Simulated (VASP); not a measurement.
# TaWN2 (Pnnm) in VASP: single point with PBE

Aim: the single point of TaWN2 with PBE.

Everything below comes from runs of VASP 6.6.1. Logs are shortened: lines on timing, memory, paths and dates and some standing lists are left out, and cuts for length are marked.

### Step 1. The cell of the first run

Symmetry: Pnnm, No. 58, orthorhombic system. The conventional cell has a = 4.961 Å, b = 5.843 Å, c = 2.907 Å, α = 90.00°, β = 90.00°, γ = 90.00°. Within 2.9 Å of W (site symmetry 2/m) lie 6 N at 2.21 to 2.23 Å and 4 Ta at 2.88 Å. Within 2.9 Å of Ta (site symmetry 2/m) lie 6 N at 2.21 to 2.22 Å and 4 W at 2.88 Å. N (site symmetry m) has 3 W at 2.21 to 2.23 Å and 3 Ta at 2.21 to 2.22 Å and 4 N at 2.88 Å within 2.9 Å.

### Step 2. Single point, PBE

The input, INCAR:

```
ALGO = Normal
EDIFF = 1E-6
ENCUT = 520
GGA = PE
ISIF = 2
ISMEAR = 0
LASPH = True
LCHARG = True
LELF = True
LREAL = False
LVHAR = True
LWAVE = False
NBANDS = 45
NELM = 100
PREC = Accurate
SIGMA = 0.1
```

The input, KPOINTS:

```
k-points
0
Gamma
  12 8 6
```

The input, POSCAR:

```
TaWN2
1.0
   -2.9068075153      0.0000000000      0.0000000000
    0.0000000000     -4.9612616985      0.0000000000
    0.0000000000      0.0000000000      5.8426276821
W Ta N
2 2 4
Direct
    0.5000000000      0.5000000000      0.0000000000
    0.0000000000      1.0000000000      0.5000000000
    0.0000000000      1.0000000000      0.0000000000
    0.5000000000      0.5000000000      0.5000000000
    0.5000000000      0.1619391740      0.2507200643
    0.0000000000      0.6619391740      0.2492799357
    1.0000000000      0.3380608260      0.7507200643
    0.5000000000      0.8380608260      0.7492799357
```

Potentials or basis: VASP PAW PBE potentials, release 64 (W_sv, Ta_pv, N).

Started as:

```console
cat potpaw_PBE.64/W_sv/POTCAR potpaw_PBE.64/Ta_pv/POTCAR potpaw_PBE.64/N/POTCAR > POTCAR
mpirun -np 1 vasp_std > vasp.out
```

OUTCAR:

```text
EDIFF = 1E-6
   ENCUT = 520
   GGA = PE
   ISIF = 2
   ISMEAR = 0
   LASPH = True
   LREAL = False
   NELM = 100
   PREC = Accurate

 ion  position               nearest neighbor table
   1  0.500  0.500  0.000-   6 2.21   7 2.21   6 2.21   7 2.21   5 2.23   8 2.23   3 2.88   3 2.88
                             3 2.88   3 2.88   4 2.92   4 2.92
   2  0.000  0.000  0.500-   5 2.21   8 2.21   5 2.21   8 2.21   7 2.23   6 2.23   4 2.88   4 2.88
                             4 2.88   4 2.88   3 2.92   3 2.92
   3  0.000  0.000  0.000-   5 2.21   8 2.21   5 2.21   8 2.21   7 2.22   6 2.22   1 2.88   1 2.88
                             1 2.88   1 2.88   2 2.92   2 2.92
   4  0.500  0.500  0.500-   6 2.21   7 2.21   6 2.21   7 2.21   5 2.22   8 2.22   2 2.88   2 2.88
                             2 2.88   2 2.88   1 2.92   1 2.92
   5  0.500  0.162  0.251-   2 2.21   2 2.21   3 2.21   3 2.21   4 2.22   1 2.23
   6  0.000  0.662  0.249-   1 2.21   1 2.21   4 2.21   4 2.21   3 2.22   2 2.23
   7  0.000  0.338  0.751-   1 2.21   1 2.21   4 2.21   4 2.21   3 2.22   2 2.23
   8  0.500  0.838  0.749-   2 2.21   2 2.21   3 2.21   3 2.21   4 2.22   1 2.23

  LATTYP: Found a simple orthorhombic cell.
 ALAT       =     2.9068075153
 B/A-ratio  =     1.7067733836
 C/A-ratio  =     2.0099809332

  Lattice vectors:

 A1 = (  -2.9068075153,   0.0000000000,   0.0000000000)
 A2 = (   0.0000000000,  -4.9612616985,   0.0000000000)
 A3 = (   0.0000000000,   0.0000000000,   5.8426276821)

Analysis of symmetry for initial positions (statically):
=====================================================================
 Subroutine PRICEL returns:
 Original cell was already a primitive cell.

 Routine SETGRP: Setting up the symmetry group for a
 simple orthorhombic supercell.

 Subroutine GETGRP returns: Found  8 space group operations
 (whereof  4 operations were pure point group operations)
 out of a pool of  8 trial point group operations.

The static configuration has the point symmetry C_2h.
 The point group associated with its full space group is D_2h.

Analysis of symmetry for dynamics (positions and initial velocities):
=====================================================================
 Subroutine PRICEL returns:
 Original cell was already a primitive cell.

 Routine SETGRP: Setting up the symmetry group for a
 simple orthorhombic supercell.

 Subroutine GETGRP returns: Found  8 space group operations
 (whereof  4 operations were pure point group operations)
 out of a pool of  8 trial point group operations.

The dynamic configuration has the point symmetry C_2h.
 The point group associated with its full space group is D_2h.
[... 114 lines left out ...]
   NSW    =      0    number of steps for IOM
   IBRION =     -1    ionic relax: 0-MD 1-quasi-New 2-CG
   NFREE  =      0    steps in history (QN), initial steepest desc. (CG)
   ISIF   =      2    stress and relaxation
   ISYM   =      2    0-nonsym 1-usesym 2-fastsym
   POTIM  = 0.5000    time-step for ionic-motion
   TEBEG  =    0.0;   TEEND  =   0.0 temperature during run
   PSTRESS=    0.0 pullay stress
   NELECT =      70.0000    total number of electrons
   NUPDOWN=      -1.0000    fix difference up-down
   EMIN   =  10.00;   EMAX   =-10.00  energy-range for DOS
   EFERMI =   0.00;   METHOD = LEGACY
   ISMEAR =     0;   SIGMA  =   0.10  broadening in eV -4-tet -1-fermi 0-gaus
   EFERMI_NEDOS =   21; number of points for ismear=-14 and -15
   IALGO  =     38    algorithm
   IMIX   =      4    mixing-type and parameters
     AMIX     =   0.40;   BMIX     =  1.00
     AMIX_MAG =   1.60;   BMIX_MAG =  1.00
  volume/ion in A,a.u.               =      10.53        71.08
  Fermi-wavevector in a.u.,A,eV,Ry     =   1.538988  2.908266 32.225192  2.368485
  Thomas-Fermi vector in A             =   2.645279
   LORBIT       =      0    0 simple, 1 ext, 2 COOP (PROOUT), +10 PAW based schemes
   GGA     = PE    functional components
   LHFCALC =     F    Hartree Fock is set to
   AEXX    =    0.0000 exact exchange contribution
   IVDW    =     0    specifies the selected vdW correction
   LEPSILON=     F    determine dielectric tensor
   LRPA    =     F    only Hartree local field effects (RPA)
 non-spin polarized calculation
 Gauss-broadening in eV      SIGMA  =   0.10
  energy-cutoff  :      520.00
  volume of cell :       84.26
 maximum number of plane-waves:      2290
 NGX is ok and might be reduce to    24
   NGX = 11   NGY = 19   NGZ = 21

 number of electron      70.0000007 magnetization

 Free energy of the ion-electron system (eV)
  ---------------------------------------------------
  ext. energy  EPLUGINS =         0.00000000
  ---------------------------------------------------
  free energy    TOTEN  =       -87.49187074 eV

  energy without entropy =      -87.47392014  energy(sigma->0) =      -87.48289544

 E-fermi :  10.3384     XC(G=0): -13.6017

 val. band max:       10.3220284263   @ k =   0.5000   0.0000   0.0000
 cond. band min:      10.3421202282   @ k =   0.3333   0.1250   0.1667
 fundamental gap:      0.0200918020
 Fermi energy:        10.3384237658

 k-point     1 :       0.0000    0.0000    0.0000
  band No.  band energies     occupation
      1     -64.6010      2.00000
      2     -64.6002      2.00000
      3     -29.0907      2.00000
      4     -29.0309      2.00000
      5     -28.9103      2.00000
      6     -28.8715      2.00000
[... 1141 lines left out ...]
     44      14.3865      0.00000
     45      14.4305      0.00000

 [... further k-points ...]
[... 5 lines left out ...]
  --------------------------------------------------------------------------------------
  -------------------------------------------------------------------------------------
  Total        0.5623627      0.5535866      0.6225023      0.0000000      0.0000000      0.0000000
  in kB       10.6932691     10.5263921     11.8368171      0.0000000      0.0000000      0.0000000
  external PRESSURE =      11.0188261 kB  Pullay stress =       0.0000000 kB

 VOLUME and BASIS-vectors are now :
 -----------------------------------------------------------------------------
  energy-cutoff  :      520.00
  volume of cell :       84.26
      direct lattice vectors                 reciprocal lattice vectors
    -2.906807515  0.000000000  0.000000000    -0.344020027  0.000000000  0.000000000
     0.000000000 -4.961261699  0.000000000     0.000000000 -0.201561631  0.000000000
     0.000000000  0.000000000  5.842627682     0.000000000  0.000000000  0.171155866

 POSITION                                       TOTAL-FORCE (eV/Angst)
 -----------------------------------------------------------------------------------
     -1.45340     -2.48063      0.00000         0.000000      0.000000      0.000000
      0.00000      0.00000      2.92131         0.000000      0.000000      0.000000
      0.00000      0.00000      0.00000         0.000000      0.000000      0.000000
     -1.45340     -2.48063      2.92131         0.000000      0.000000      0.000000
     -1.45340     -0.80342      1.46486         0.000000     -0.010178      0.007384
      0.00000     -3.28405      1.45645         0.000000     -0.010178     -0.007384
      0.00000     -1.67721      4.38618         0.000000      0.010178      0.007384
     -1.45340     -4.15784      4.37776        -0.000000      0.010178     -0.007384
 -----------------------------------------------------------------------------------
    total drift:                               -0.000000      0.000000     -0.000000

  FREE ENERGIE OF THE ION-ELECTRON SYSTEM (eV)
  ---------------------------------------------------
  free  energy   TOTEN  =       -87.4918707368 eV

  energy  without entropy=      -87.4739201379  energy(sigma->0) =      -87.48289544
```

stdout:

```text
POSCAR found type information on POSCAR W TaN
 POSCAR found :  3 types and       8 ions
 scaLAPACK will be used
 LDA part: xc-table for (Slater+PW92), standard interpolation
 POSCAR, INCAR and KPOINTS ok, starting setup
 FFT: planning ... GRIDC
 FFT: planning ... GRID_SOFT
 FFT: planning ... GRID
 WAVECAR not read
 entering main loop
```

It took 3.9 min on 1 thread of Intel Xeon 6975P-C (Granite Rapids), shared host; peak memory 0.53 GiB.

What came out:

```yaml
Free_energy: -87.4919 eV
Pressure: 1.1 GPa
Largest_force: 0.013 eV/Å
Band_gap_on_the_k_mesh: zero (band 35 reaches 13.19 eV, above the bottom of band 36 at 9.15 eV)
```

Forces in eV/Å, atoms in the order of the input:
```
W    0.000  0.000  0.000
W    0.000  0.000  0.000
Ta   0.000  0.000  0.000
Ta   0.000  0.000  0.000
N    0.000 -0.010  0.007
N    0.000 -0.010 -0.007
N    0.000  0.010  0.007
N    0.000  0.010 -0.007
```

Caveat: spin-orbit coupling is left out, which moves the levels of the heavy elements.
